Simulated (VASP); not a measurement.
# Dynamics of SiMo3 at finite temperature, part 2 of 5

Wanted: temperature and structure of SiMo3 along a short trajectory. The start is a cell from a database of measured crystal structures.

VASP 6.6.1; PBE; plane waves and PAW (Mo, Si).

So far. Step 2 (Relax the host): The run ended after 3 ionic steps, 0.000 eV below its first step, once forces and stress met EDIFFG = -0.02.

**3. Molecular dynamics, ensemble langevin, n steps 90**

System of this step: SiMo3. Symmetry: Pm-3n, No. 223, cubic system. Conventional cell: a = 4.886 Å, b = 4.886 Å, c = 4.886 Å, α = 90.00°, β = 90.00°, γ = 90.00°. Nearest to Mo lie 2 Mo at 2.44 Å and 4 Si at 2.73 Å. Si has 12 Mo at 2.73 Å nearest. Farther neighbours are not listed.

Few k-points, a looser threshold and, at fixed cell, a modest cutoff make many steps affordable, at some cost in the accuracy of forces and more in that of pressure. The electronic smearing is set to the highest ionic temperature of the stage, and to no less than 300 K.

Contents of INCAR:

```
SYSTEM = SiMo3
PREC = Normal
ENCUT = 220
EDIFF = 1E-04
NELM = 120
ISMEAR = -1
SIGMA = 0.1034
LREAL = Auto
ALGO = VeryFast
GGA = PE
NBANDS = 112
LASPH = .TRUE.
LWAVE = .FALSE.
LCHARG = .FALSE.
KPAR = 4
IBRION = 0
NSW = 90
POTIM = 2
TEBEG = 1200
TEEND = 1200
ISYM = 0
ISIF = 2
NELMIN = 4
MAXMIX = 40
NBLOCK = 1
RANDOM_SEED = 567289 0 0
NWRITE = 1
MDALGO = 3
LANGEVIN_GAMMA = 10 10
```

Contents of POSCAR:

```
SiMo3
1.0
   -4.8855322798      4.8855322798      4.8855322798
    4.8855322798     -4.8855322798      4.8855322798
    4.8855322798      4.8855322798     -4.8855322798
Mo Si
24 8
Direct
    0.3750000000      0.1250000000      0.2500000000
    0.8750000000      0.6250000000      0.2500000000
    0.8750000000      0.1250000000      0.7500000000
    0.3750000000      0.6250000000      0.7500000000
    0.6250000000      0.3750000000      0.2500000000
    0.1250000000      0.8750000000      0.2500000000
    0.1250000000      0.3750000000      0.7500000000
    0.6250000000      0.8750000000      0.7500000000
    0.1250000000      0.2500000000      0.3750000000
    0.6250000000      0.7500000000      0.3750000000
    0.6250000000      0.2500000000      0.8750000000
    0.1250000000      0.7500000000      0.8750000000
    0.2500000000      0.6250000000      0.3750000000
    0.7500000000      0.1250000000      0.3750000000
    0.7500000000      0.6250000000      0.8750000000
    0.2500000000      0.1250000000      0.8750000000
    0.3750000000      0.2500000000      0.6250000000
    0.8750000000      0.7500000000      0.6250000000
    0.8750000000      0.2500000000      0.1250000000
    0.3750000000      0.7500000000      0.1250000000
    0.2500000000      0.3750000000      0.1250000000
    0.7500000000      0.8750000000      0.1250000000
    0.7500000000      0.3750000000      0.6250000000
    0.2500000000      0.8750000000      0.6250000000
    0.5000000000      0.5000000000      0.5000000000
    0.0000000000      0.0000000000      0.5000000000
    0.0000000000      0.5000000000      0.0000000000
    0.5000000000      0.0000000000      0.0000000000
    0.0000000000      0.0000000000      0.0000000000
    0.5000000000      0.5000000000      0.0000000000
    0.5000000000      0.0000000000      0.5000000000
    0.0000000000      0.5000000000      0.5000000000
```

Contents of KPOINTS:

```
Automatic mesh
0
Gamma
2 2 2
0 0 0
```

Potentials, in the order of the species: Mo and Si (PBE family, release 64).

Launch:

```sh
> mpirun -np 4 vasp_std
```

What it wrote:

```text
[banner, memory and clock lines left out]
running    4 mpi-ranks, on    1 nodes
 distrk:  each k-point on    1 cores,    4 groups
 distr:  one band on    1 cores,    1 groups

 POSCAR found type information on POSCAR MoSi
 POSCAR found :  2 types and      32 ions
 LDA part: xc-table for (Slater+PW92), standard interpolation
 POSCAR, INCAR and KPOINTS ok, starting setup
 FFT: planning ... GRIDC
 FFT: planning ... GRID_SOFT
 FFT: planning ... GRID
 WAVECAR not read
 prediction of wavefunctions initialized - no I/O
 entering main loop
       N       E                     dE             d eps       ncg     rms          rms(c)
RMM:   1     0.812171790031E+03    0.81217E+03   -0.34555E+04   896   0.590E+02
RMM:   2     0.144886896542E+01   -0.81072E+03   -0.80767E+03   896   0.170E+02
RMM:   3    -0.202149140757E+03   -0.20360E+03   -0.19501E+03   896   0.785E+01
RMM:   4    -0.271500686822E+03   -0.69352E+02   -0.59099E+02   896   0.490E+01
RMM:   5    -0.301118362959E+03   -0.29618E+02   -0.27013E+02   896   0.303E+01
RMM:   6    -0.315931271350E+03   -0.14813E+02   -0.13764E+02   896   0.222E+01
RMM:   7    -0.323679273011E+03   -0.77480E+01   -0.74256E+01   896   0.150E+01
RMM:   8    -0.328063484875E+03   -0.43842E+01   -0.41620E+01   896   0.113E+01
RMM:   9    -0.333873202375E+03   -0.58097E+01   -0.56083E+01  2344   0.788E+00
RMM:  10    -0.334378300427E+03   -0.50510E+00   -0.54174E+00  2201   0.199E+00
RMM:  11    -0.334461799832E+03   -0.83499E-01   -0.56510E-01  2350   0.686E-01
RMM:  12    -0.334476682172E+03   -0.14882E-01   -0.13355E-01  2055   0.246E-01    0.877E+01
RMM:  13    -0.319859103274E+03    0.14618E+02   -0.39337E+01  3242   0.123E+01    0.341E+01
RMM:  14    -0.317137053032E+03    0.27221E+01   -0.58149E+00  2926   0.533E+00    0.544E+00
RMM:  15    -0.316896990907E+03    0.24006E+00   -0.41829E-01  2014   0.115E+00    0.107E+00
RMM:  16    -0.316895944025E+03    0.10469E-02   -0.91670E-02  1990   0.498E-01    0.567E-01
RMM:  17    -0.316895463288E+03    0.48074E-03   -0.27019E-02  2015   0.281E-01    0.288E-01
RMM:  18    -0.316894892835E+03    0.57045E-03   -0.76968E-03  2056   0.139E-01    0.159E-01
RMM:  19    -0.316894976396E+03   -0.83561E-04   -0.22272E-03  2114   0.642E-02    0.133E-01
RMM:  20    -0.316894978025E+03   -0.16293E-05   -0.25773E-04  1194   0.252E-02
      1 T=  1232. E= -.31179840E+03 F= -.31689498E+03 E0= -.31653314E+03  EK= 0.50966E+01 SP= 0.00E+00 SK= 0.00E+00
 bond charge predicted
       N       E                     dE             d eps       ncg     rms          rms(c)
RMM:   1    -0.316786652250E+03    0.10832E+00   -0.97511E+00  1792   0.773E+00    0.780E-01
RMM:   2    -0.316836059339E+03   -0.49407E-01   -0.51345E-01  1793   0.221E+00    0.555E-01
RMM:   3    -0.316847110993E+03   -0.11052E-01   -0.12818E-01  2043   0.694E-01    0.427E-01
RMM:   4    -0.316848371673E+03   -0.12607E-02   -0.30344E-02  2244   0.320E-01    0.294E-01
RMM:   5    -0.316848269909E+03    0.10176E-03   -0.74828E-03  2008   0.157E-01    0.128E-01
RMM:   6    -0.316848107390E+03    0.16252E-03   -0.22027E-03  2040   0.864E-02    0.374E-02
RMM:   7    -0.316848155031E+03   -0.47642E-04   -0.71688E-04  1515   0.414E-02
      2 T=  1280. E= -.31155345E+03 F= -.31684816E+03 E0= -.31648750E+03  EK= 0.52947E+01 SP= 0.00E+00 SK= 0.00E+00
[... from here on, the cycles between the ionic steps are left out ...]
      3 T=  1273. E= -.31144350E+03 F= -.31671082E+03 E0= -.31635377E+03  EK= 0.52673E+01 SP= 0.00E+00 SK= 0.00E+00
      4 T=  1180. E= -.31161266E+03 F= -.31649309E+03 E0= -.31614117E+03  EK= 0.48804E+01 SP= 0.00E+00 SK= 0.00E+00
      5 T=  1072. E= -.31178111E+03 F= -.31621512E+03 E0= -.31586832E+03  EK= 0.44340E+01 SP= 0.00E+00 SK= 0.00E+00
      6 T=  1011. E= -.31170984E+03 F= -.31589004E+03 E0= -.31554867E+03  EK= 0.41802E+01 SP= 0.00E+00 SK= 0.00E+00
      7 T=   989. E= -.31143234E+03 F= -.31552479E+03 E0= -.31518853E+03  EK= 0.40924E+01 SP= 0.00E+00 SK= 0.00E+00
      8 T=   974. E= -.31109943E+03 F= -.31512655E+03 E0= -.31479502E+03  EK= 0.40271E+01 SP= 0.00E+00 SK= 0.00E+00
      9 T=   933. E= -.31083541E+03 F= -.31469371E+03 E0= -.31436670E+03  EK= 0.38583E+01 SP= 0.00E+00 SK= 0.00E+00
     10 T=   848. E= -.31074735E+03 F= -.31425669E+03 E0= -.31393399E+03  EK= 0.35093E+01 SP= 0.00E+00 SK= 0.00E+00
     11 T=   721. E= -.31084656E+03 F= -.31382758E+03 E0= -.31350895E+03  EK= 0.29810E+01 SP= 0.00E+00 SK= 0.00E+00
     12 T=   648. E= -.31076271E+03 F= -.31344132E+03 E0= -.31312620E+03  EK= 0.26786E+01 SP= 0.00E+00 SK= 0.00E+00
     13 T=   620. E= -.31053001E+03 F= -.31309499E+03 E0= -.31278302E+03  EK= 0.25650E+01 SP= 0.00E+00 SK= 0.00E+00
     14 T=   578. E= -.31040939E+03 F= -.31280075E+03 E0= -.31249142E+03  EK= 0.23914E+01 SP= 0.00E+00 SK= 0.00E+00
     15 T=   565. E= -.31025025E+03 F= -.31258601E+03 E0= -.31227871E+03  EK= 0.23358E+01 SP= 0.00E+00 SK= 0.00E+00
     16 T=   544. E= -.31016159E+03 F= -.31241099E+03 E0= -.31210514E+03  EK= 0.22494E+01 SP= 0.00E+00 SK= 0.00E+00
     17 T=   533. E= -.31010776E+03 F= -.31231320E+03 E0= -.31200841E+03  EK= 0.22054E+01 SP= 0.00E+00 SK= 0.00E+00
     18 T=   514. E= -.31013246E+03 F= -.31225712E+03 E0= -.31195262E+03  EK= 0.21247E+01 SP= 0.00E+00 SK= 0.00E+00
     19 T=   484. E= -.31022854E+03 F= -.31223167E+03 E0= -.31192672E+03  EK= 0.20031E+01 SP= 0.00E+00 SK= 0.00E+00
     20 T=   490. E= -.31020365E+03 F= -.31222981E+03 E0= -.31192416E+03  EK= 0.20262E+01 SP= 0.00E+00 SK= 0.00E+00
     21 T=   513. E= -.31015282E+03 F= -.31227425E+03 E0= -.31196737E+03  EK= 0.21214E+01 SP= 0.00E+00 SK= 0.00E+00
     22 T=   544. E= -.31008509E+03 F= -.31233703E+03 E0= -.31202812E+03  EK= 0.22519E+01 SP= 0.00E+00 SK= 0.00E+00
     23 T=   576. E= -.31004567E+03 F= -.31242792E+03 E0= -.31211682E+03  EK= 0.23823E+01 SP= 0.00E+00 SK= 0.00E+00
     24 T=   611. E= -.31000762E+03 F= -.31253304E+03 E0= -.31221965E+03  EK= 0.25254E+01 SP= 0.00E+00 SK= 0.00E+00
     25 T=   643. E= -.30997613E+03 F= -.31263562E+03 E0= -.31232004E+03  EK= 0.26595E+01 SP= 0.00E+00 SK= 0.00E+00
     26 T=   661. E= -.31000056E+03 F= -.31273283E+03 E0= -.31241559E+03  EK= 0.27323E+01 SP= 0.00E+00 SK= 0.00E+00
     27 T=   703. E= -.30991476E+03 F= -.31282344E+03 E0= -.31250512E+03  EK= 0.29087E+01 SP= 0.00E+00 SK= 0.00E+00
     28 T=   762. E= -.30976184E+03 F= -.31291436E+03 E0= -.31259479E+03  EK= 0.31525E+01 SP= 0.00E+00 SK= 0.00E+00
     29 T=   810. E= -.30964873E+03 F= -.31300120E+03 E0= -.31268044E+03  EK= 0.33525E+01 SP= 0.00E+00 SK= 0.00E+00
     30 T=   830. E= -.30965580E+03 F= -.31308783E+03 E0= -.31276585E+03  EK= 0.34320E+01 SP= 0.00E+00 SK= 0.00E+00
     31 T=   825. E= -.30974569E+03 F= -.31315985E+03 E0= -.31283676E+03  EK= 0.34142E+01 SP= 0.00E+00 SK= 0.00E+00
     32 T=   839. E= -.30977453E+03 F= -.31324377E+03 E0= -.31291947E+03  EK= 0.34692E+01 SP= 0.00E+00 SK= 0.00E+00
     33 T=   846. E= -.30983417E+03 F= -.31333153E+03 E0= -.31300607E+03  EK= 0.34974E+01 SP= 0.00E+00 SK= 0.00E+00
     34 T=   890. E= -.30972598E+03 F= -.31340872E+03 E0= -.31308262E+03  EK= 0.36827E+01 SP= 0.00E+00 SK= 0.00E+00
     35 T=   958. E= -.30953478E+03 F= -.31349802E+03 E0= -.31317155E+03  EK= 0.39632E+01 SP= 0.00E+00 SK= 0.00E+00
     36 T=   985. E= -.30952776E+03 F= -.31360308E+03 E0= -.31327662E+03  EK= 0.40753E+01 SP= 0.00E+00 SK= 0.00E+00
     37 T=   985. E= -.30962690E+03 F= -.31369940E+03 E0= -.31337292E+03  EK= 0.40725E+01 SP= 0.00E+00 SK= 0.00E+00
     38 T=   991. E= -.30968312E+03 F= -.31378344E+03 E0= -.31345730E+03  EK= 0.41003E+01 SP= 0.00E+00 SK= 0.00E+00
     39 T=  1036. E= -.30956515E+03 F= -.31384972E+03 E0= -.31352430E+03  EK= 0.42846E+01 SP= 0.00E+00 SK= 0.00E+00
     40 T=  1079. E= -.30943568E+03 F= -.31389848E+03 E0= -.31357463E+03  EK= 0.44628E+01 SP= 0.00E+00 SK= 0.00E+00
     41 T=  1088. E= -.30941893E+03 F= -.31391857E+03 E0= -.31359701E+03  EK= 0.44996E+01 SP= 0.00E+00 SK= 0.00E+00
     42 T=  1062. E= -.30951662E+03 F= -.31390923E+03 E0= -.31358992E+03  EK= 0.43926E+01 SP= 0.00E+00 SK= 0.00E+00
     43 T=  1064. E= -.30949334E+03 F= -.31389597E+03 E0= -.31357902E+03  EK= 0.44026E+01 SP= 0.00E+00 SK= 0.00E+00
     44 T=  1064. E= -.30947052E+03 F= -.31387208E+03 E0= -.31355753E+03  EK= 0.44016E+01 SP= 0.00E+00 SK= 0.00E+00
     45 T=  1062. E= -.30942656E+03 F= -.31381913E+03 E0= -.31350683E+03  EK= 0.43926E+01 SP= 0.00E+00 SK= 0.00E+00
     46 T=  1083. E= -.30925310E+03 F= -.31373089E+03 E0= -.31342107E+03  EK= 0.44778E+01 SP= 0.00E+00 SK= 0.00E+00
     47 T=  1094. E= -.30907660E+03 F= -.31360046E+03 E0= -.31329313E+03  EK= 0.45239E+01 SP= 0.00E+00 SK= 0.00E+00
     48 T=  1040. E= -.30911560E+03 F= -.31341553E+03 E0= -.31311035E+03  EK= 0.42999E+01 SP= 0.00E+00 SK= 0.00E+00
     49 T=   920. E= -.30942219E+03 F= -.31322580E+03 E0= -.31292203E+03  EK= 0.38036E+01 SP= 0.00E+00 SK= 0.00E+00
     50 T=   828. E= -.30961609E+03 F= -.31304163E+03 E0= -.31273859E+03  EK= 0.34255E+01 SP= 0.00E+00 SK= 0.00E+00
     51 T=   754. E= -.30975112E+03 F= -.31287125E+03 E0= -.31256780E+03  EK= 0.31201E+01 SP= 0.00E+00 SK= 0.00E+00
     52 T=   711. E= -.30977893E+03 F= -.31272053E+03 E0= -.31241639E+03  EK= 0.29416E+01 SP= 0.00E+00 SK= 0.00E+00
     53 T=   694. E= -.30973328E+03 F= -.31260460E+03 E0= -.31229933E+03  EK= 0.28713E+01 SP= 0.00E+00 SK= 0.00E+00
     54 T=   651. E= -.30980990E+03 F= -.31250111E+03 E0= -.31219451E+03  EK= 0.26912E+01 SP= 0.00E+00 SK= 0.00E+00
     55 T=   593. E= -.30996921E+03 F= -.31242109E+03 E0= -.31211325E+03  EK= 0.24519E+01 SP= 0.00E+00 SK= 0.00E+00
     56 T=   581. E= -.30997990E+03 F= -.31238510E+03 E0= -.31207589E+03  EK= 0.24052E+01 SP= 0.00E+00 SK= 0.00E+00
     57 T=   602. E= -.30991417E+03 F= -.31240580E+03 E0= -.31209530E+03  EK= 0.24916E+01 SP= 0.00E+00 SK= 0.00E+00
     58 T=   613. E= -.30990537E+03 F= -.31244052E+03 E0= -.31212880E+03  EK= 0.25351E+01 SP= 0.00E+00 SK= 0.00E+00
     59 T=   643. E= -.30985016E+03 F= -.31250853E+03 E0= -.31219580E+03  EK= 0.26584E+01 SP= 0.00E+00 SK= 0.00E+00
     60 T=   659. E= -.30985608E+03 F= -.31258039E+03 E0= -.31226677E+03  EK= 0.27243E+01 SP= 0.00E+00 SK= 0.00E+00
     61 T=   684. E= -.30982734E+03 F= -.31265823E+03 E0= -.31234432E+03  EK= 0.28309E+01 SP= 0.00E+00 SK= 0.00E+00
     62 T=   720. E= -.30974365E+03 F= -.31272223E+03 E0= -.31240869E+03  EK= 0.29786E+01 SP= 0.00E+00 SK= 0.00E+00
     63 T=   714. E= -.30982212E+03 F= -.31277523E+03 E0= -.31246179E+03  EK= 0.29531E+01 SP= 0.00E+00 SK= 0.00E+00
     64 T=   735. E= -.30980312E+03 F= -.31284313E+03 E0= -.31253033E+03  EK= 0.30400E+01 SP= 0.00E+00 SK= 0.00E+00
     65 T=   794. E= -.30966258E+03 F= -.31294871E+03 E0= -.31263684E+03  EK= 0.32861E+01 SP= 0.00E+00 SK= 0.00E+00
     66 T=   838. E= -.30959214E+03 F= -.31305834E+03 E0= -.31274683E+03  EK= 0.34662E+01 SP= 0.00E+00 SK= 0.00E+00
     67 T=   911. E= -.30939276E+03 F= -.31315942E+03 E0= -.31284801E+03  EK= 0.37667E+01 SP= 0.00E+00 SK= 0.00E+00
     68 T=   983. E= -.30919318E+03 F= -.31325987E+03 E0= -.31294812E+03  EK= 0.40667E+01 SP= 0.00E+00 SK= 0.00E+00
     69 T=  1033. E= -.30907628E+03 F= -.31335005E+03 E0= -.31303812E+03  EK= 0.42738E+01 SP= 0.00E+00 SK= 0.00E+00
     70 T=  1052. E= -.30909319E+03 F= -.31344643E+03 E0= -.31313452E+03  EK= 0.43532E+01 SP= 0.00E+00 SK= 0.00E+00
     71 T=  1051. E= -.30918194E+03 F= -.31353104E+03 E0= -.31321896E+03  EK= 0.43491E+01 SP= 0.00E+00 SK= 0.00E+00
     72 T=  1056. E= -.30925120E+03 F= -.31362061E+03 E0= -.31330845E+03  EK= 0.43694E+01 SP= 0.00E+00 SK= 0.00E+00
     73 T=  1080. E= -.30924988E+03 F= -.31371639E+03 E0= -.31340452E+03  EK= 0.44665E+01 SP= 0.00E+00 SK= 0.00E+00
     74 T=  1120. E= -.30918428E+03 F= -.31381667E+03 E0= -.31350539E+03  EK= 0.46324E+01 SP= 0.00E+00 SK= 0.00E+00
     75 T=  1137. E= -.30922285E+03 F= -.31392431E+03 E0= -.31361386E+03  EK= 0.47015E+01 SP= 0.00E+00 SK= 0.00E+00
     76 T=  1187. E= -.30912790E+03 F= -.31403683E+03 E0= -.31372757E+03  EK= 0.49089E+01 SP= 0.00E+00 SK= 0.00E+00
     77 T=  1236. E= -.30901921E+03 F= -.31413171E+03 E0= -.31382400E+03  EK= 0.51125E+01 SP= 0.00E+00 SK= 0.00E+00
     78 T=  1249. E= -.30903882E+03 F= -.31420663E+03 E0= -.31390110E+03  EK= 0.51678E+01 SP= 0.00E+00 SK= 0.00E+00
     79 T=  1260. E= -.30905567E+03 F= -.31426561E+03 E0= -.31396296E+03  EK= 0.52099E+01 SP= 0.00E+00 SK= 0.00E+00
     80 T=  1251. E= -.30911608E+03 F= -.31429219E+03 E0= -.31399255E+03  EK= 0.51761E+01 SP= 0.00E+00 SK= 0.00E+00
     81 T=  1239. E= -.30912654E+03 F= -.31425217E+03 E0= -.31395539E+03  EK= 0.51256E+01 SP= 0.00E+00 SK= 0.00E+00
     82 T=  1229. E= -.30909080E+03 F= -.31417437E+03 E0= -.31388001E+03  EK= 0.50836E+01 SP= 0.00E+00 SK= 0.00E+00
     83 T=  1228. E= -.30898317E+03 F= -.31406118E+03 E0= -.31376863E+03  EK= 0.50780E+01 SP= 0.00E+00 SK= 0.00E+00
     84 T=  1255. E= -.30872622E+03 F= -.31391670E+03 E0= -.31362526E+03  EK= 0.51905E+01 SP= 0.00E+00 SK= 0.00E+00
     85 T=  1258. E= -.30853752E+03 F= -.31374238E+03 E0= -.31345118E+03  EK= 0.52049E+01 SP= 0.00E+00 SK= 0.00E+00
     86 T=  1215. E= -.30851211E+03 F= -.31353890E+03 E0= -.31324633E+03  EK= 0.50268E+01 SP= 0.00E+00 SK= 0.00E+00
     87 T=  1138. E= -.30861180E+03 F= -.31331931E+03 E0= -.31302522E+03  EK= 0.47075E+01 SP= 0.00E+00 SK= 0.00E+00
     88 T=  1095. E= -.30856772E+03 F= -.31309642E+03 E0= -.31280035E+03  EK= 0.45287E+01 SP= 0.00E+00 SK= 0.00E+00
     89 T=  1068. E= -.30846303E+03 F= -.31287883E+03 E0= -.31258048E+03  EK= 0.44158E+01 SP= 0.00E+00 SK= 0.00E+00
 bond charge predicted
 prediction of wavefunctions
       N       E                     dE             d eps       ncg     rms          rms(c)
RMM:   1    -0.312664428182E+03    0.21440E+00   -0.48544E-01  1792   0.174E+00    0.169E-01
RMM:   2    -0.312666775207E+03   -0.23470E-02   -0.26164E-02  1792   0.499E-01    0.917E-02
RMM:   3    -0.312667359677E+03   -0.58447E-03   -0.67523E-03  2040   0.156E-01    0.716E-02
RMM:   4    -0.312667440711E+03   -0.81033E-04   -0.14510E-03  2078   0.707E-02    0.485E-02
RMM:   5    -0.312667435799E+03    0.49119E-05   -0.25709E-04  1142   0.320E-02
     90 T=  1054. E= -.30830763E+03 F= -.31266744E+03 E0= -.31236563E+03  EK= 0.43598E+01 SP= 0.00E+00 SK= 0.00E+00
 bond charge predicted
 prediction of wavefunctions
 wavefunctions rotated
```

It took 15 min on 4 MPI ranks of AMD EPYC 9R45, shared host; peak memory 1.4 GiB.

[end of part 2 of 5]

[Lines on the potential files, build, host, timing and source positions are cut from VASP's logs without a mark.]

[Logs are printed without paths, hosts, clocks, repeated set-up lines and the standing remarks that a program may print on its own settings, such as how far it seeks lower states.]

[Hosts, paths, dates, database ids (printed as entryN), source tags and the programs' standing remarks are cut or masked in the printed files.]

[Runs that stopped without an error message from VASP are left out.]
